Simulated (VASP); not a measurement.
# YIn (Pm-3m) in VASP: single point with PBEsol

Aim: the single point of YIn with PBEsol.

All numbers are computed with VASP 6.6.1; they aren't measurements. Logs are shortened: lines on timing, memory, paths and dates and some standing lists are left out, and cuts for length are marked.

### 1 The cell of the first run

The structure is cubic, space group Pm-3m (No. 221). The conventional cell has a = 3.810 Å, b = 3.810 Å, c = 3.810 Å, α = 90.00°, β = 90.00°, γ = 90.00°. Y (site symmetry m-3m) has 8 In at 3.30 Å and 6 Y at 3.81 Å within 4.3 Å. Within 4.3 Å of In (site symmetry m-3m) lie 8 Y at 3.30 Å and 6 In at 3.81 Å.

### 2 Single point, PBEsol, collinear spin

INCAR reads:

```
SYSTEM = YIn
  PREC = Accurate
  ENCUT = 500
  EDIFF = 1E-6
  ISMEAR = -1
  SIGMA = 0.08
  LREAL = .FALSE.
  LASPH = .TRUE.
  NELM = 200
  ALGO = Normal
  ISIF = 2
  LWAVE = .FALSE.
  LCHARG = .FALSE.
  ISPIN = 2
  MAGMOM = 1.2 0
  LORBIT = 11
  NUPDOWN = 1.2
  LMAXMIX = 4
  GGA = PS
  NBANDS = 23
  GGA_COMPAT = .FALSE.
```

KPOINTS reads:

```
regular mesh
0
G
  9 9 9
  0 0 0
```

POSCAR reads:

```
YIn
1.0
    3.8100000000      0.0000000000      0.0000000000
    0.0000000000      3.8100000000      0.0000000000
    0.0000000000      0.0000000000      3.8100000000
Y In
1 1
Direct
    0.5000000000      0.5000000000      0.5000000000
    0.0000000000      0.0000000000      0.0000000000
```

Potentials or basis: VASP PAW PBE potentials, release 64 (Y_sv, In_d).

Started as:

```console
> cat potpaw_PBE.64/Y_sv/POTCAR potpaw_PBE.64/In_d/POTCAR > POTCAR
> mpirun -np 1 vasp_std > vasp.out
```

OUTCAR:

```text
SYSTEM = YIn
   PREC = Accurate
   ENCUT = 500
   EDIFF = 1E-6
   ISMEAR = -1
   LREAL = .FALSE.
   LASPH = .TRUE.
   NELM = 200
   ISIF = 2
   ISPIN = 2
   LORBIT = 11
   NUPDOWN = 1.2
   GGA = PS

 ion  position               nearest neighbor table
   1  0.500  0.500  0.500-   2 3.30   2 3.30   2 3.30   2 3.30   2 3.30   2 3.30   2 3.30   2 3.30

   2  0.000  0.000  0.000-   1 3.30   1 3.30   1 3.30   1 3.30   1 3.30   1 3.30   1 3.30   1 3.30

  LATTYP: Found a simple cubic cell.
 ALAT       =     3.8100000000

  Lattice vectors:

 A1 = (   3.8100000000,   0.0000000000,   0.0000000000)
 A2 = (   0.0000000000,   3.8100000000,   0.0000000000)
 A3 = (   0.0000000000,   0.0000000000,   3.8100000000)

Analysis of symmetry for initial positions (statically):
=====================================================================
 Subroutine PRICEL returns:
 Original cell was already a primitive cell.

 Routine SETGRP: Setting up the symmetry group for a
 simple cubic supercell.

 Subroutine GETGRP returns: Found 48 space group operations
 (whereof 48 operations were pure point group operations)
 out of a pool of 48 trial point group operations.

The static configuration has the point symmetry O_h .

Analysis of symmetry for dynamics (positions and initial velocities):
=====================================================================
 Subroutine PRICEL returns:
 Original cell was already a primitive cell.

 Routine SETGRP: Setting up the symmetry group for a
 simple cubic supercell.

 Subroutine GETGRP returns: Found 48 space group operations
 (whereof 48 operations were pure point group operations)
 out of a pool of 48 trial point group operations.

The dynamic configuration has the point symmetry O_h .

Analysis of structural, dynamic, and magnetic symmetry:
=====================================================================
 Subroutine PRICEL returns:
 Original cell was already a primitive cell.

 Routine SETGRP: Setting up the symmetry group for a
 simple cubic supercell.

 Subroutine GETGRP returns: Found 48 space group operations
 (whereof 48 operations were pure point group operations)
 out of a pool of 48 trial point group operations.

The overall configuration has the point symmetry O_h .

 Subroutine INISYM returns: Found 48 space group operations
 (whereof 48 operations are pure point group operations),
 and found     1 'primitive' translations

----------------------------------------------------------------------------------------

                                     Primitive cell

  volume of cell :      55.3063

  direct lattice vectors                    reciprocal lattice vectors
     3.810000000  0.000000000  0.000000000     0.262467192  0.000000000  0.000000000
     0.000000000  3.810000000  0.000000000     0.000000000  0.262467192  0.000000000
     0.000000000  0.000000000  3.810000000     0.000000000  0.000000000  0.262467192

  length of vectors
     3.810000000  3.810000000  3.810000000     0.262467192  0.262467192  0.262467192

  position of ions in fractional coordinates (direct lattice)
     0.500000000  0.500000000  0.500000000
     0.000000000  0.000000000  0.000000000

  ion indices of the primitive-cell ions
   primitive index   ion index
                 1           1
                 2           2

----------------------------------------------------------------------------------------

 KPOINTS: regular mesh

Automatic generation of k-mesh.
 Grid dimensions read from file:
 generate k-points for:    9    9    9

 Generating k-lattice:

  Cartesian coordinates                     Fractional coordinates (reciprocal lattice)
     0.029163021  0.000000000  0.000000000     0.111111111  0.000000000  0.000000000
     0.000000000  0.029163021  0.000000000     0.000000000  0.111111111  0.000000000
     0.000000000  0.000000000  0.029163021     0.000000000  0.000000000  0.111111111

  Length of vectors
     0.029163021  0.029163021  0.029163021

  Shift w.r.t. Gamma in fractional coordinates (k-lattice)
     0.000000000  0.000000000  0.000000000

 Subroutine IBZKPT returns following result:
 ===========================================

 Found     35 irreducible k-points:

 Following reciprocal coordinates:
            Coordinates               Weight
  0.000000  0.000000  0.000000      1.000000
  0.111111  0.000000  0.000000      6.000000
  0.222222  0.000000  0.000000      6.000000
  0.333333  0.000000  0.000000      6.000000
  0.444444  0.000000  0.000000      6.000000
  0.111111  0.111111  0.000000     12.000000
[... 16 lines left out ...]
  0.333333  0.333333  0.111111     24.000000
  0.444444  0.333333  0.111111     48.000000
 [... further k-points ...]
   k-points           NKPTS =     35   k-points in BZ     NKDIM =     35   number of bands    NBANDS=     23
   number of dos      NEDOS =    301   number of ions     NIONS =      2
   total plane-waves  NPLWV =  21952
   dimension x,y,z NGX =    28 NGY =   28 NGZ =   28
   dimension x,y,z NGXF=    56 NGYF=   56 NGZF=   56
   ions per type =               1   1
   NGX,Y,Z   is equivalent  to a cutoff of  12.22, 12.22, 12.22 a.u.
   NGXF,Y,Z  is equivalent  to a cutoff of  24.44, 24.44, 24.44 a.u.
 SYSTEM =  YIn
   PREC   = accura    normal or accurate (medium, high low for compatibility)
   ISTART =      0    job   : 0-new  1-cont  2-samecut
   ICHARG =      2    charge: 1-file 2-atom 10-const
   ISPIN  =      2    spin polarized calculation?
   LNONCOLLINEAR =      F non collinear calculations
   LSORBIT =      F    spin-orbit coupling
   LASPH  =      T    aspherical Exc in radial PAW
   ENCUT  =  500.0 eV  36.75 Ry    6.06 a.u.   6.95  6.95  6.95*2*pi/ulx,y,z
   NELM   =    200;   NELMIN=  2; NELMDL= -5     # of ELM steps
   EDIFF  = 0.1E-05   stopping-criterion for ELM
   LREAL  =      F    real-space projection
[... 7 lines left out ...]
   TEBEG  =    0.0;   TEEND  =   0.0 temperature during run
   PSTRESS=    0.0 pullay stress
   NELECT =      24.0000    total number of electrons
   NUPDOWN=       1.2000    fix difference up-down
   EMIN   =  10.00;   EMAX   =-10.00  energy-range for DOS
   EFERMI =   0.00;   METHOD = LEGACY
   ISMEAR =    -1;   SIGMA  =   0.08  broadening in eV -4-tet -1-fermi 0-gaus
   EFERMI_NEDOS =   21; number of points for ismear=-14 and -15
   IALGO  =     38    algorithm
   IMIX   =      4    mixing-type and parameters
     AMIX     =   0.40;   BMIX     =  1.00
     AMIX_MAG =   1.60;   BMIX_MAG =  1.00
  volume/ion in A,a.u.               =      27.65       186.61
  Fermi-wavevector in a.u.,A,eV,Ry     =   1.239425  2.342174 20.900922  1.536174
  Thomas-Fermi vector in A             =   2.373909
   LORBIT       =     11    0 simple, 1 ext, 2 COOP (PROOUT), +10 PAW based schemes
   GGA     = PS    functional components
   LHFCALC =     F    Hartree Fock is set to
   AEXX    =    0.0000 exact exchange contribution
   IVDW    =     0    specifies the selected vdW correction
   LEPSILON=     F    determine dielectric tensor
   LRPA    =     F    only Hartree local field effects (RPA)
 spin polarized calculation
  energy-cutoff  :      500.00
  volume of cell :       55.31
 maximum number of plane-waves:      1418
 NGX is ok and might be reduce to    28
   NGX = 13   NGY = 13   NGZ = 13

 number of electron      23.9999988 magnetization       1.2000000

 Free energy of the ion-electron system (eV)
  ---------------------------------------------------
  ext. energy  EPLUGINS =         0.00000000
  ---------------------------------------------------
  free energy    TOTEN  =       -10.52803864 eV

  energy without entropy =      -10.48760694  energy(sigma->0) =      -10.50782279

 E-fermi :   4.8499     XC(G=0): -10.1814

 val. band max:        5.9088144086   @ k =   0.3333   0.3333   0.0000
 cond. band min:       4.9065281450   @ k =   0.3333   0.2222   0.2222
 fundamental gap:     -1.0022862636
 Fermi energy:         5.9381978173

 spin component 1

 k-point     1 :       0.0000    0.0000    0.0000
  band No.  band energies     occupation
      1     -37.4535      1.00000
      2     -17.4264      1.00000
      3     -17.4264      1.00000
      4     -17.4264      1.00000
      5      -8.8914      1.00000
      6      -8.8914      1.00000
[... 15 lines left out ...]
     22      16.9232      0.00000
     23      16.9232      0.00000

 k-point     2 :       0.1111    0.0000    0.0000
  band No.  band energies     occupation
      1     -37.4522      1.00000
      2     -17.4498      1.00000
      3     -17.4248      1.00000
      4     -17.4248      1.00000
      5      -8.8899      1.00000
      6      -8.8774      1.00000
[... 15 lines left out ...]
     22      17.1368      0.00000
     23      17.1368      0.00000

 k-point     3 :       0.2222    0.0000    0.0000
  band No.  band energies     occupation
      1     -37.4490      1.00000
      2     -17.5086      1.00000
      3     -17.4207      1.00000
      4     -17.4207      1.00000
      5      -8.8861      1.00000
      6      -8.8420      1.00000
[... 15 lines left out ...]
     22      17.1922      0.00000
     23      17.1922      0.00000
[... 495 lines left out ...]
 k-point    23 :       0.3333    0.3333    0.1111
  band No.  band energies     occupation
      1     -37.4362      1.00000
      2     -17.5546      1.00000
      3     -17.5486      1.00000
      4     -17.4238      1.00000
      5      -8.8715      1.00000
      6      -8.8434      1.00000
[... 15 lines left out ...]
     22      15.5844      0.00000
     23      18.2948      0.00000

 k-point    24 :       0.4444    0.3333    0.1111
  band No.  band energies     occupation
      1     -37.4339      1.00000
      2     -17.5912      1.00000
      3     -17.5458      1.00000
      4     -17.4197      1.00000
      5      -8.8834      1.00000
      6      -8.8476      1.00000
[... 15 lines left out ...]
     22      16.5013      0.00000
     23      17.4366      0.00000

 [... further k-points ...]

 spin component 2

 k-point     1 :       0.0000    0.0000    0.0000
  band No.  band energies     occupation
      1     -37.2122      1.00000
      2     -17.1241      1.00000
      3     -17.1241      1.00000
      4     -17.1241      1.00000
      5      -8.8500      1.00000
      6      -8.8500      1.00000
[... 15 lines left out ...]
     22      17.5211      0.00000
     23      17.5211      0.00000

 k-point     2 :       0.1111    0.0000    0.0000
  band No.  band energies     occupation
      1     -37.2110      1.00000
      2     -17.1459      1.00000
      3     -17.1226      1.00000
      4     -17.1226      1.00000
      5      -8.8487      1.00000
      6      -8.8366      1.00000
[... 15 lines left out ...]
     22      17.7210      0.00000
     23      17.7210      0.00000

 k-point     3 :       0.2222    0.0000    0.0000
  band No.  band energies     occupation
      1     -37.2079      1.00000
      2     -17.2005      1.00000
      3     -17.1187      1.00000
      4     -17.1187      1.00000
      5      -8.8454      1.00000
      6      -8.8024      1.00000
[... 15 lines left out ...]
     22      17.6789      0.00000
     23      17.6789      0.00000
[... 495 lines left out ...]
 k-point    23 :       0.3333    0.3333    0.1111
  band No.  band energies     occupation
      1     -37.1960      1.00000
      2     -17.2427      1.00000
      3     -17.2369      1.00000
      4     -17.1210      1.00000
      5      -8.8272      1.00000
      6      -8.8015      1.00000
[... 15 lines left out ...]
     22      16.0283      0.00000
     23      18.8239      0.00000

 k-point    24 :       0.4444    0.3333    0.1111
  band No.  band energies     occupation
      1     -37.1938      1.00000
      2     -17.2764      1.00000
      3     -17.2342      1.00000
      4     -17.1170      1.00000
      5      -8.8383      1.00000
      6      -8.8054      1.00000
[... 15 lines left out ...]
     22      17.0088      0.00000
     23      17.9660      0.00000

 [... further k-points ...]
[... 5 lines left out ...]
  --------------------------------------------------------------------------------------
  -------------------------------------------------------------------------------------
  Total       -1.0256808     -1.0256808     -1.0256808      0.0000000      0.0000000     -0.0000000
  in kB      -29.7130951    -29.7130951    -29.7130951      0.0000000      0.0000000     -0.0000000
  external PRESSURE =     -29.7130951 kB  Pullay stress =       0.0000000 kB

 VOLUME and BASIS-vectors are now :
 -----------------------------------------------------------------------------
  energy-cutoff  :      500.00
  volume of cell :       55.31
      direct lattice vectors                 reciprocal lattice vectors
     3.810000000  0.000000000  0.000000000     0.262467192  0.000000000  0.000000000
     0.000000000  3.810000000  0.000000000     0.000000000  0.262467192  0.000000000
     0.000000000  0.000000000  3.810000000     0.000000000  0.000000000  0.262467192

 POSITION                                       TOTAL-FORCE (eV/Angst)
 -----------------------------------------------------------------------------------
      1.90500      1.90500      1.90500         0.000000      0.000000      0.000000
      0.00000      0.00000      0.00000         0.000000      0.000000      0.000000
 -----------------------------------------------------------------------------------
    total drift:                               -0.000000      0.000000      0.000000

  FREE ENERGIE OF THE ION-ELECTRON SYSTEM (eV)
  ---------------------------------------------------
  free  energy   TOTEN  =       -10.5280386440 eV

  energy  without entropy=      -10.4876069424  energy(sigma->0) =      -10.50782279

 total charge

# of ion       s       p       d       f       tot
--------------------------------------------------
    1        2.203   6.242   0.963   0.015   9.423
    2        0.933   0.686   9.828   0.000  11.446
--------------------------------------------------
tot          3.135   6.928  10.791   0.015  20.869

 magnetization (x)

# of ion       s       p       d       f       tot
--------------------------------------------------
    1        0.029   0.079   0.462   0.004   0.575
    2        0.014   0.100   0.016   0.000   0.130
--------------------------------------------------
tot          0.043   0.179   0.478   0.004   0.704
```

Run time: 2.2 min. Hardware: 1 thread of Intel Xeon 8259CL, shared host; peak memory 0.23 GiB.

Results:

- Free energy: -10.5280 eV
- Pressure: -3.0 GPa
- Net moment: 1.20 μB per cell
- Site moments: Y +0.57; In +0.13 μB
- Valence electrons inside the program's atomic spheres: Y 9.42; In 11.45

Caveat: the PAW data sets were made with another functional, which shifts forces and pressure a little; spin-orbit coupling is left out, which moves the levels of the heavy elements; the total moment is fixed, so each spin has its own Fermi level and the state may be an excited one.
